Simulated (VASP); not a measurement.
# Rb3Na (Fm-3m) in VASP: a series of runs

Runs on Rb3Na. Level: PBEsol. Tasks: single point, relaxation of cell and atoms.

Program: VASP 6.6.1. These are calculated values, not measurements. Logs are shortened: lines on timing, memory, paths and dates and some standing lists are left out, and cuts for length are marked.

## 1. The cell of the first run

It takes space group Fm-3m (No. 225, cubic). Conventional cell: a = 10.399 Å, b = 10.399 Å, c = 10.399 Å, α = 90.00°, β = 90.00°, γ = 90.00°.

## 2. Single point, PBEsol

Input file INCAR:

```
SYSTEM = Rb3Na
PREC = Accurate
ENCUT = 500
EDIFF = 1E-6
ISMEAR = 1
SIGMA = 0.05
LREAL = .FALSE.
LASPH = .TRUE.
NELM = 120
ALGO = Normal
ISIF = 2
LWAVE = .FALSE.
LCHARG = .TRUE.
GGA = PS
LELF = .TRUE.
LVHAR = .TRUE.
NBANDS = 25
GGA_COMPAT = .FALSE.
```

Input file KPOINTS:

```
regular mesh
0
G
  7 7 7
  0 0 0
```

Input file POSCAR:

```
Rb3Na
1.0
    0.0000000000      5.1995289971      5.1995289971
    5.1995289971      0.0000000000      5.1995289971
    5.1995289971      5.1995289971      0.0000000000
Rb Na
3 1
Direct
    0.2500000000      0.2500000000      0.2500000000
    0.7500000000      0.7500000000      0.7500000000
    0.5000000000      0.5000000000      0.5000000000
    0.0000000000      0.0000000000      0.0000000000
```

Potentials or basis: VASP PAW PBE potentials, release 64 (Rb_sv, Na_pv).

Started as:

```sh
$ cat potpaw_PBE.64/Rb_sv/POTCAR potpaw_PBE.64/Na_pv/POTCAR > POTCAR
$ mpirun -np 1 vasp_std > vasp.out
```

OUTCAR:

```text
SYSTEM = Rb3Na
   PREC = Accurate
   ENCUT = 500
   EDIFF = 1E-6
   ISMEAR = 1
   LREAL = .FALSE.
   LASPH = .TRUE.
   NELM = 120
   ISIF = 2
   GGA = PS

 ion  position               nearest neighbor table
   1  0.250  0.250  0.250-   3 4.50   3 4.50   3 4.50   3 4.50   2 5.20   2 5.20   2 5.20   2 5.20
                             2 5.20   2 5.20
   2  0.750  0.750  0.750-   3 4.50   3 4.50   3 4.50   3 4.50   1 5.20   1 5.20   1 5.20   1 5.20
                             1 5.20   1 5.20
   3  0.500  0.500  0.500-   1 4.50   1 4.50   1 4.50   1 4.50   2 4.50   2 4.50   2 4.50   2 4.50

   4  0.000  0.000  0.000-

  LATTYP: Found a face centered cubic cell.
 ALAT       =    10.3990579942

  Lattice vectors:

 A1 = (   0.0000000000,   5.1995289971,   5.1995289971)
 A2 = (   5.1995289971,   0.0000000000,   5.1995289971)
 A3 = (   5.1995289971,   5.1995289971,   0.0000000000)

Analysis of symmetry for initial positions (statically):
=====================================================================
 Subroutine PRICEL returns:
 Original cell was already a primitive cell.

 Routine SETGRP: Setting up the symmetry group for a
 face centered cubic supercell.

 Subroutine GETGRP returns: Found 48 space group operations
 (whereof 48 operations were pure point group operations)
 out of a pool of 48 trial point group operations.

The static configuration has the point symmetry O_h .

Analysis of symmetry for dynamics (positions and initial velocities):
=====================================================================
 Subroutine PRICEL returns:
 Original cell was already a primitive cell.

 Routine SETGRP: Setting up the symmetry group for a
 face centered cubic supercell.

 Subroutine GETGRP returns: Found 48 space group operations
 (whereof 48 operations were pure point group operations)
 out of a pool of 48 trial point group operations.

The dynamic configuration has the point symmetry O_h .

 Subroutine INISYM returns: Found 48 space group operations
 (whereof 48 operations are pure point group operations),
 and found     1 'primitive' translations

----------------------------------------------------------------------------------------

                                     Primitive cell

  volume of cell :     281.1396

  direct lattice vectors                    reciprocal lattice vectors
     0.000000000  5.199528997  5.199528997    -0.096162556  0.096162556  0.096162556
     5.199528997  0.000000000  5.199528997     0.096162556 -0.096162556  0.096162556
     5.199528997  5.199528997  0.000000000     0.096162556  0.096162556 -0.096162556

  length of vectors
     7.353244426  7.353244426  7.353244426     0.166558433  0.166558433  0.166558433

  position of ions in fractional coordinates (direct lattice)
     0.250000000  0.250000000  0.250000000
     0.750000000  0.750000000  0.750000000
     0.500000000  0.500000000  0.500000000
     0.000000000  0.000000000  0.000000000

  ion indices of the primitive-cell ions
   primitive index   ion index
                 1           1
                 2           2
                 3           3
                 4           4

----------------------------------------------------------------------------------------

 KPOINTS: regular mesh

Automatic generation of k-mesh.
 Grid dimensions read from file:
 generate k-points for:    7    7    7

 Generating k-lattice:

  Cartesian coordinates                     Fractional coordinates (reciprocal lattice)
    -0.013737508  0.013737508  0.013737508     0.142857143  0.000000000  0.000000000
     0.013737508 -0.013737508  0.013737508     0.000000000  0.142857143  0.000000000
     0.013737508  0.013737508 -0.013737508     0.000000000  0.000000000  0.142857143

  Length of vectors
     0.023794062  0.023794062  0.023794062

  Shift w.r.t. Gamma in fractional coordinates (k-lattice)
     0.000000000  0.000000000  0.000000000

 Subroutine IBZKPT returns following result:
 ===========================================

 Found     20 irreducible k-points:

 Following reciprocal coordinates:
            Coordinates               Weight
  0.000000  0.000000  0.000000      1.000000
  0.142857  0.000000  0.000000      8.000000
  0.285714  0.000000  0.000000      8.000000
  0.428571  0.000000  0.000000      8.000000
  0.142857  0.142857  0.000000      6.000000
  0.285714  0.142857  0.000000     24.000000
[... 12 lines left out ...]
 -0.428571  0.428571  0.142857     24.000000
 -0.285714  0.428571  0.142857     24.000000
   k-points           NKPTS =     20   k-points in BZ     NKDIM =     20   number of bands    NBANDS=     25
   number of dos      NEDOS =    301   number of ions     NIONS =      4
   total plane-waves  NPLWV = 157464
   dimension x,y,z NGX =    54 NGY =   54 NGZ =   54
   dimension x,y,z NGXF=   108 NGYF=  108 NGZF=  108
   ions per type =               3   1
   NGX,Y,Z   is equivalent  to a cutoff of  12.21, 12.21, 12.21 a.u.
   NGXF,Y,Z  is equivalent  to a cutoff of  24.42, 24.42, 24.42 a.u.
 SYSTEM =  Rb3Na
   PREC   = accura    normal or accurate (medium, high low for compatibility)
   ISTART =      0    job   : 0-new  1-cont  2-samecut
   ICHARG =      2    charge: 1-file 2-atom 10-const
   ISPIN  =      1    spin polarized calculation?
   LNONCOLLINEAR =      F non collinear calculations
   LSORBIT =      F    spin-orbit coupling
   LASPH  =      T    aspherical Exc in radial PAW
   ENCUT  =  500.0 eV  36.75 Ry    6.06 a.u.  13.41 13.41 13.41*2*pi/ulx,y,z
   NELM   =    120;   NELMIN=  2; NELMDL= -5     # of ELM steps
   EDIFF  = 0.1E-05   stopping-criterion for ELM
   LREAL  =      F    real-space projection
   EDIFFG = 0.1E-04   stopping-criterion for IOM
   NSW    =      0    number of steps for IOM
   IBRION =     -1    ionic relax: 0-MD 1-quasi-New 2-CG
   NFREE  =      0    steps in history (QN), initial steepest desc. (CG)
   ISIF   =      2    stress and relaxation
   ISYM   =      2    0-nonsym 1-usesym 2-fastsym
   POTIM  = 0.5000    time-step for ionic-motion
   TEBEG  =    0.0;   TEEND  =   0.0 temperature during run
   PSTRESS=    0.0 pullay stress
   NELECT =      34.0000    total number of electrons
   NUPDOWN=      -1.0000    fix difference up-down
   EMIN   =  10.00;   EMAX   =-10.00  energy-range for DOS
   EFERMI =   0.00;   METHOD = LEGACY
   ISMEAR =     1;   SIGMA  =   0.05  broadening in eV -4-tet -1-fermi 0-gaus
   EFERMI_NEDOS =   21; number of points for ismear=-14 and -15
   IALGO  =     38    algorithm
   IMIX   =      4    mixing-type and parameters
     AMIX     =   0.40;   BMIX     =  1.00
     AMIX_MAG =   1.60;   BMIX_MAG =  1.00
  volume/ion in A,a.u.               =      70.28       474.31
  Fermi-wavevector in a.u.,A,eV,Ry     =   0.809581  1.529887  8.917556  0.655422
  Thomas-Fermi vector in A             =   1.918599
   LORBIT       =      0    0 simple, 1 ext, 2 COOP (PROOUT), +10 PAW based schemes
   GGA     = PS    functional components
   LHFCALC =     F    Hartree Fock is set to
   AEXX    =    0.0000 exact exchange contribution
   IVDW    =     0    specifies the selected vdW correction
   LEPSILON=     F    determine dielectric tensor
   LRPA    =     F    only Hartree local field effects (RPA)
 non-spin polarized calculation
 Methfessel and Paxton  Order N= 1 SIGMA  =   0.05
  energy-cutoff  :      500.00
  volume of cell :      281.14
 maximum number of plane-waves:      7180
 NGX is ok and might be reduce to    54
   NGX = 27   NGY = 27   NGZ = 27

 number of electron      33.9999996 magnetization

 Free energy of the ion-electron system (eV)
  ---------------------------------------------------
  ext. energy  EPLUGINS =         0.00000000
  ---------------------------------------------------
  free energy    TOTEN  =        -4.37044715 eV

  energy without entropy =       -4.37030030  energy(sigma->0) =       -4.37039820

 E-fermi :   0.2034     XC(G=0):  -5.9166

 val. band max:        0.1834150010   @ k =   0.2857   0.0000   0.0000
 cond. band min:       0.2072221640   @ k =   0.4286   0.2857   0.1429
 fundamental gap:      0.0238071629
 Fermi energy:         0.2033870152

 k-point     1 :       0.0000    0.0000    0.0000
  band No.  band energies     occupation
      1     -28.7331      2.00000
      2     -28.5360      2.00000
      3     -28.5339      2.00000
      4     -24.7893      2.00000
      5     -24.7893      2.00000
      6     -24.7893      2.00000
[... 17 lines left out ...]
     24       2.0468      0.00000
     25       2.5674      0.00000

 k-point     2 :       0.1429    0.0000    0.0000
  band No.  band energies     occupation
      1     -28.7330      2.00000
      2     -28.5360      2.00000
      3     -28.5340      2.00000
      4     -24.7893      2.00000
      5     -24.7893      2.00000
      6     -24.7893      2.00000
[... 17 lines left out ...]
     24       2.1204      0.00000
     25       2.9955      0.00000

 k-point     3 :       0.2857    0.0000    0.0000
  band No.  band energies     occupation
      1     -28.7329      2.00000
      2     -28.5357      2.00000
      3     -28.5344      2.00000
      4     -24.7893      2.00000
      5     -24.7893      2.00000
      6     -24.7893      2.00000
[... 17 lines left out ...]
     24       2.3310      0.00000
     25       2.7518      0.00000

 k-point     4 :       0.4286    0.0000    0.0000
  band No.  band energies     occupation
      1     -28.7328      2.00000
      2     -28.5354      2.00000
      3     -28.5348      2.00000
      4     -24.7893      2.00000
      5     -24.7893      2.00000
      6     -24.7893      2.00000
[... 17 lines left out ...]
     24       2.6060      0.00000
     25       2.6060      0.00000

 k-point     5 :       0.1429    0.1429    0.0000
  band No.  band energies     occupation
      1     -28.7330      2.00000
      2     -28.5359      2.00000
      3     -28.5340      2.00000
      4     -24.7893      2.00000
      5     -24.7893      2.00000
      6     -24.7893      2.00000
[... 17 lines left out ...]
     24       2.2592      0.00000
     25       3.0908      0.00000

 k-point     6 :       0.2857    0.1429    0.0000
  band No.  band energies     occupation
      1     -28.7329      2.00000
      2     -28.5358      2.00000
      3     -28.5343      2.00000
      4     -24.7893      2.00000
      5     -24.7893      2.00000
      6     -24.7893      2.00000
[... 17 lines left out ...]
     24       2.4791      0.00000
     25       3.1670      0.00000
[... 281 lines left out ...]
 k-point    17 :       0.4286    0.2857    0.1429
  band No.  band energies     occupation
      1     -28.7328      2.00000
      2     -28.5356      2.00000
      3     -28.5346      2.00000
      4     -24.7893      2.00000
      5     -24.7893      2.00000
      6     -24.7893      2.00000
[... 17 lines left out ...]
     24       2.6365      0.00000
     25       3.2116      0.00000

 k-point    18 :      -0.4286    0.2857    0.1429
  band No.  band energies     occupation
      1     -28.7327      2.00000
      2     -28.5353      2.00000
      3     -28.5349      2.00000
      4     -24.7893      2.00000
      5     -24.7893      2.00000
      6     -24.7893      2.00000
[... 17 lines left out ...]
     24       2.8108      0.00000
     25       3.0941      0.00000

 k-point    19 :      -0.4286    0.4286    0.1429
  band No.  band energies     occupation
      1     -28.7327      2.00000
      2     -28.5354      2.00000
      3     -28.5348      2.00000
      4     -24.7893      2.00000
      5     -24.7893      2.00000
      6     -24.7893      2.00000
[... 17 lines left out ...]
     24       3.0524      0.00000
     25       3.2275      0.00000

 k-point    20 :      -0.2857    0.4286    0.1429
  band No.  band energies     occupation
      1     -28.7327      2.00000
      2     -28.5352      2.00000
      3     -28.5351      2.00000
      4     -24.7893      2.00000
      5     -24.7893      2.00000
      6     -24.7893      2.00000
[... 17 lines left out ...]
     24       3.0993      0.00000
     25       3.2640      0.00000

------------------------ aborting loop because EDIFF is reached ----------------------------------------

  FORCE on cell =-STRESS in cart. coord.  units (eV):
  Direction    XX          YY          ZZ          XY          YZ          ZX
  --------------------------------------------------------------------------------------
  -------------------------------------------------------------------------------------
  Total        0.0278398      0.0278398      0.0278398      0.0000000     -0.0000000      0.0000000
  in kB        0.1586551      0.1586551      0.1586551      0.0000000     -0.0000000      0.0000000
  external PRESSURE =       0.1586551 kB  Pullay stress =       0.0000000 kB

 VOLUME and BASIS-vectors are now :
 -----------------------------------------------------------------------------
  energy-cutoff  :      500.00
  volume of cell :      281.14
      direct lattice vectors                 reciprocal lattice vectors
     0.000000000  5.199528997  5.199528997    -0.096162556  0.096162556  0.096162556
     5.199528997  0.000000000  5.199528997     0.096162556 -0.096162556  0.096162556
     5.199528997  5.199528997  0.000000000     0.096162556  0.096162556 -0.096162556

 POSITION                                       TOTAL-FORCE (eV/Angst)
 -----------------------------------------------------------------------------------
      2.59976      2.59976      2.59976        -0.000000     -0.000000     -0.000000
      7.79929      7.79929      7.79929         0.000000      0.000000      0.000000
      5.19953      5.19953      5.19953         0.000000     -0.000000     -0.000000
      0.00000      0.00000      0.00000         0.000000     -0.000000     -0.000000
 -----------------------------------------------------------------------------------
    total drift:                                0.000000      0.000000     -0.000000

  FREE ENERGIE OF THE ION-ELECTRON SYSTEM (eV)
  ---------------------------------------------------
  free  energy   TOTEN  =        -4.3704471474 eV

  energy  without entropy=       -4.3703002965  energy(sigma->0) =       -4.37039820
```

It took 2.9 min on 1 thread of Intel Xeon Platinum 8488C (Sapphire Rapids), shared host; peak memory 0.43 GiB.

Results:

```yaml
Free_energy: -4.3704 eV
Pressure: 0.0 GPa
Band_gap_on_the_k_mesh: zero (bands 17 and 18 overlap by 1.54 eV)
```

Caveat: the PAW data sets were made with another functional, which shifts forces and pressure a little.

## 3. Relaxation of cell and atoms, PBEsol

This run uses another cell than the first one, of 75.96 Å³/atom.

Input file INCAR:

```
  PREC = Accurate
  ENCUT = 500
  EDIFF = 1E-7
  ISMEAR = 1
  SIGMA = 0.05
  LREAL = False
  LASPH = True
  NELM = 120
  ALGO = Normal
  ISIF = 3
  LWAVE = False
  LCHARG = False
  GGA = PS
  IBRION = 2
  NSW = 80
  EDIFFG = -0.01
  GGA_COMPAT = False
  NELMIN = 4
```

Input file KPOINTS:

```
regular mesh
0
Gamma
  7 7 7
```

Input file POSCAR:

```
Rb3Na
1.0
    0.0000000000      5.3358200000      5.3358200000
    5.3358200000      0.0000000000      5.3358200000
    5.3358200000      5.3358200000      0.0000000000
Rb Na
3 1
Direct
    0.2500000000      0.2500000000      0.2500000000
    0.7500000000      0.7500000000      0.7500000000
    0.5000000000      0.5000000000      0.5000000000
    0.0000000000      0.0000000000      0.0000000000
```

Potentials or basis: VASP PAW PBE potentials, release 64 (Rb_sv, Na_pv).

Started as:

```sh
$ cat potpaw_PBE.64/Rb_sv/POTCAR potpaw_PBE.64/Na_pv/POTCAR > POTCAR
$ mpirun -np 1 vasp_std > vasp.out
```

Run time: 6.6 min. Hardware: 1 thread of Intel Xeon Platinum 8488C (Sapphire Rapids), shared host; peak memory 0.5 GiB.

It converged, with:

```
Free energy                           : -4.3712 eV
Relaxed volume                        : 70.66 Å³/atom
Relaxed cell                          : a = 7.366 Å, b = 7.366 Å, c = 7.366 Å, α = 60.00°, β = 60.00°, γ = 60.00°
Space group after relaxing (to 0.1 Å) : Fm-3m (No. 225)
Energy gained by relaxing             : 3.9 meV/atom
Ionic steps                           : 4
Pressure after relaxing               : 0.0 GPa
Band gap on the k mesh                : zero (bands 17 and 18 overlap by 1.54 eV)
```

Step by step:
```
step  energy change (eV)  largest force (eV/Å)  pressure (GPa)  volume (Å³)
   1              0.0000                0.0000           -0.23       303.83
   2             -0.0059                0.0000           -0.18       299.15
   3             -0.0153                0.0000           -0.03       285.39
   4             -0.0156                0.0000            0.00       282.65
```

Final structure:
```
Rb Na
1.0
     0.00000    5.20880    5.20880
     5.20880    0.00000    5.20880
     5.20880    5.20880    0.00000
Rb Na
3 1
Direct
  0.25000 0.25000 0.25000
  0.75000 0.75000 0.75000
  0.50000 0.50000 0.50000
  0.00000 0.00000 0.00000
```

Levels at points of the mesh, in eV from the Fermi level:
| k point | band 13 | band 14 | band 15 | band 16 | band 17 | band 18 | band 19 | band 20 | band 21 |
| --- | --- | --- | --- | --- | --- | --- | --- | --- | --- |
| (0.00, 0.00, 0.00) | -12.81 | -12.81 | -12.81 | -2.29 | 1.17 | 1.17 | 1.17 | 1.50 | 1.50 |

Caveat: the PAW data sets were made with another functional, which shifts forces and pressure a little.
